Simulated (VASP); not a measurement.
# BiTeI: input slips in a band-gap run and what they do, part 2 of 2

Some runs for the gap of BiTeI get a fault in the input on purpose. Which of them show, and how? The starting structure is a computed structure from the Materials Project. Cell and atoms stay as given unless a step says otherwise.

VASP 6.6.1.

Results so far: reference 1.152 eV; a wide metal-type smearing 1.154 eV.

## Step 5: Bands with a cutoff far too low

Level of this step: LDA; plane waves and PAW (Bi_d, I, Te) (VASP).

A slip made on purpose: a cutoff far too low. Against step 2 the input has ENCUT = 110 (also changed: NELM).

INCAR

```
SYSTEM = BiTeI
PREC = Accurate
ENCUT = 110
EDIFF = 1E-06
NELM = 60
ISMEAR = 0
SIGMA = 0.03
LREAL = .FALSE.
ALGO = Normal
GGA = CA
NBANDS = 27
LORBIT = 11
LWAVE = .FALSE.
LCHARG = .FALSE.
KPAR = 4
```

POSCAR

```
BiTeI
1.0
    4.3956872641      0.0000000000      0.0000000000
   -2.1978436321      3.8067768378      0.0000000000
    0.0000000000      0.0000000000      7.2227183500
Bi I Te
1 1 1
Direct
    0.0000000000      0.0000000000      0.9213350900
    0.3333333333      0.6666666667      0.2110858600
    0.6666666667      0.3333333333      0.6868790400
```

KPOINTS

```
Automatic mesh
0
Gamma
6 6 4
0 0 0
```

KPOINTS_OPT

```
Line mode
10
Line-mode
Reciprocal
  0.00000000   0.00000000   0.00000000 GAMMA
  0.50000000   0.00000000   0.00000000 M

  0.50000000   0.00000000   0.00000000 M
  0.33333333   0.33333333   0.00000000 K

  0.33333333   0.33333333   0.00000000 K
  0.00000000   0.00000000   0.00000000 GAMMA

  0.00000000   0.00000000   0.00000000 GAMMA
  0.00000000   0.00000000   0.50000000 A

  0.00000000   0.00000000   0.50000000 A
  0.50000000   0.00000000   0.50000000 L

  0.50000000   0.00000000   0.50000000 L
  0.33333333   0.33333333   0.50000000 H

  0.33333333   0.33333333   0.50000000 H
  0.00000000   0.00000000   0.50000000 A

  0.50000000   0.00000000   0.50000000 L
  0.50000000   0.00000000   0.00000000 M

  0.33333333   0.33333333   0.00000000 K
  0.33333333   0.33333333   0.50000000 H
```

PAW data sets: Bi_d, I and Te (LDA family, release 64).

The run is started by

```bash
$ mpirun -np 4 vasp_std
```

The log of the run:

```text
[... set-up lines as in an earlier step ...]
 entering main loop
       N       E                     dE             d eps       ncg     rms          rms(c)
DAV:   1     0.106141749548E+03    0.10614E+03   -0.53452E+03  1697   0.246E+02
DAV:   2     0.506995717203E+02   -0.55442E+02   -0.53908E+02  1572   0.899E+01
DAV:   3     0.491136109433E+02   -0.15860E+01   -0.15801E+01  1549   0.138E+01
DAV:   4     0.491059628776E+02   -0.76481E-02   -0.76473E-02  1526   0.105E+00
[...]
DAV:  12     0.635761419574E+02    0.33788E-04   -0.47827E-05  1473   0.280E-02    0.508E-02
DAV:  13     0.635761552824E+02    0.13325E-04   -0.31328E-05  1394   0.205E-02    0.130E-02
DAV:  14     0.635761554776E+02    0.19523E-06   -0.30761E-06  1397   0.563E-03
   1 F= 0.63576155E+02 E0= 0.63576155E+02  d E =-.100695E-12
 Start KPOINTS_OPT (optional k-point list driver)
k-point batch [1-24\90]
       N       E                     dE             ncg
DAV:   1    -0.359036400745E+04   -0.10700E+05     1715
DAV:   2    -0.497150112586E+04   -0.13811E+04     1593
DAV:   3    -0.501975894951E+04   -0.48258E+02     1525
DAV:   4    -0.502007705580E+04   -0.31811E+00     1547
DAV:   5    -0.502007889639E+04   -0.18406E-02     1480
DAV:   6    -0.502007891001E+04   -0.13624E-04     1592
DAV:   7    -0.502007891012E+04   -0.10619E-06     1116
[...]
k-point batch [73-90\90]
       N       E                     dE             ncg
DAV:   1    -0.158480495242E+04   -0.95852E+04     1252
DAV:   2    -0.261970942576E+04   -0.10349E+04     1207
DAV:   3    -0.265517103182E+04   -0.35462E+02     1138
DAV:   4    -0.265540036266E+04   -0.22933E+00     1186
DAV:   5    -0.265540168514E+04   -0.13225E-02     1161
DAV:   6    -0.265540169457E+04   -0.94274E-05     1229
DAV:   7    -0.265540169464E+04   -0.71439E-07      873
```

It took 14 s on 4 MPI ranks of AMD EPYC 7R43, shared host; peak memory 0.39 GiB.

OUTCAR, selected parts (step 5):

```text
  Total     -396.1713322   -396.1713322   -395.9023452      0.0000000      0.0000000      0.0000000
  in kB    -5251.8068298  -5251.8068298  -5248.2410308      0.0000001      0.0000000      0.0000000
  external PRESSURE =   -5250.6182301 kB  Pullay stress =       0.0000000 kB

 POSITION                                       TOTAL-FORCE (eV/Angst)
 -----------------------------------------------------------------------------------
      0.00000      0.00000      6.65454         0.000000      0.000000      0.537272
     -0.00000      2.53785      1.52461        -0.000000      0.000000     -1.346910
      2.19784      1.26893      4.96113         0.000000     -0.000000      0.809638
 -----------------------------------------------------------------------------------
    total drift:                               -0.000000      0.000003      0.002253

  FREE ENERGIE OF THE ION-ELECTRON SYSTEM (eV)
  ---------------------------------------------------
  free  energy   TOTEN  =        63.5761554776 eV

  energy  without entropy=       63.5761554776  energy(sigma->0) =       63.57615548

[... 1 part as in an earlier step ...]

[... 2 further parts left out ...]
[key lines of the parts left out:]
E-fermi :   3.1931
```

With a cutoff far too low the gap is 0.910 eV, -0.242 eV from the reference.

## Step 6: Bands with a fixed density without a density file

A slip made on purpose: a fixed density without a density file. Against step 2 the input has ICHARG = 11 (also changed: NELM).

Changes to INCAR since step 5:

```diff
@@ -2,3 +2,3 @@
 PREC = Accurate
-ENCUT = 110
+ENCUT = 350
 EDIFF = 1E-06
@@ -15 +15,2 @@
 KPAR = 4
+ICHARG = 11
```

POSCAR is that of step 5.

KPOINTS is that of step 5.

KPOINTS_OPT is that of step 5.

The run is started by

```bash
$ mpirun -np 4 vasp_std
```

The log of the run:

```text
[banner, memory and clock lines left out]
[...]
LDA part: xc-table for (Slater(with rela. corr.)+CA(PZ))
 , standard interpolation
 POSCAR, INCAR and KPOINTS ok, starting setup
[...]
WARNING: CHGCAR is incomplete
|                                                                             |
|     EEEEEEE  RRRRRR   RRRRRR   OOOOOOO  RRRRRR      ###     ###     ###     |
|     E        R     R  R     R  O     O  R     R     ###     ###     ###     |
|     E        R     R  R     R  O     O  R     R     ###     ###     ###     |
|     EEEEE    RRRRRR   RRRRRR   O     O  RRRRRR       #       #       #      |
|     E        R   R    R   R    O     O  R   R                               |
|     E        R    R   R    R   O     O  R    R      ###     ###     ###     |
|     EEEEEEE  R     R  R     R  OOOOOOO  R     R     ###     ###     ###     |
|                                                                             |
|     ERROR: charge density could not be read from file CHGCAR for            |
|     ICHARG>10                                                               |
|                                                                             |
|       ---->  I REFUSE TO CONTINUE WITH THIS SICK JOB ... BYE!!! <----       |
|                                                                             |

1
1
1
1

[... 1 part as in an earlier step ...]
```

Run time: 4.6 s. Hardware: 4 MPI ranks.

VASP stopped with this message: “ERROR: charge density could not be read from file CHGCAR for ICHARG>10”.

## Step 7: All runs side by side

| run | ended | gap (eV) | change (eV) | core minutes |
| --- | --- | --- | --- | --- |
| reference | converged | 1.152 | - | 4.61 |
| a hybrid's name typed into the meta-GGA tag | stopped by VASP | - | - | 0.267 |
| a wide metal-type smearing | converged | 1.154 | 0.003 | 4.2 |
| a cutoff far too low | converged | 0.91 | -0.242 | 0.907 |
| a fixed density without a density file | stopped by VASP | - | - | 0.307 |

Core minutes are wall time times ranks of the run shown, on a shared host.

## Step 8: Results

```
reference gap                                        : 1.152 eV
gap with a wide metal-type smearing                  : 1.154 eV
gap with a cutoff far too low                        : 0.910 eV
run with a hybrid's name typed into the meta-GGA tag : stopped by VASP
run with a fixed density without a density file      : stopped by VASP
```

In words: VASP stopped by itself in the runs with a hybrid's name typed into the meta-GGA tag and a fixed density without a density file. Finished, but with signs in the output that stand out against the reference: a wide metal-type smearing, with the gap changed by less than 0.01 eV (signs: a large entropy term in the energy); a cutoff far too low, with the gap changed by -0.24 eV (signs: a stress of up to 525.2 GPa and forces of up to 1.35 eV/Å). Further runs on this material are not shown.

[Lines on the potential files, build, host, timing and source positions are cut from VASP's logs without a mark.]

[Logs are printed without paths, hosts, clocks, repeated set-up lines and the standing remarks that a program may print on its own settings, such as how far it seeks lower states.]

[Hosts, paths, dates, database ids (printed as entryN), source tags and the programs' standing remarks are cut or masked in the printed files.]
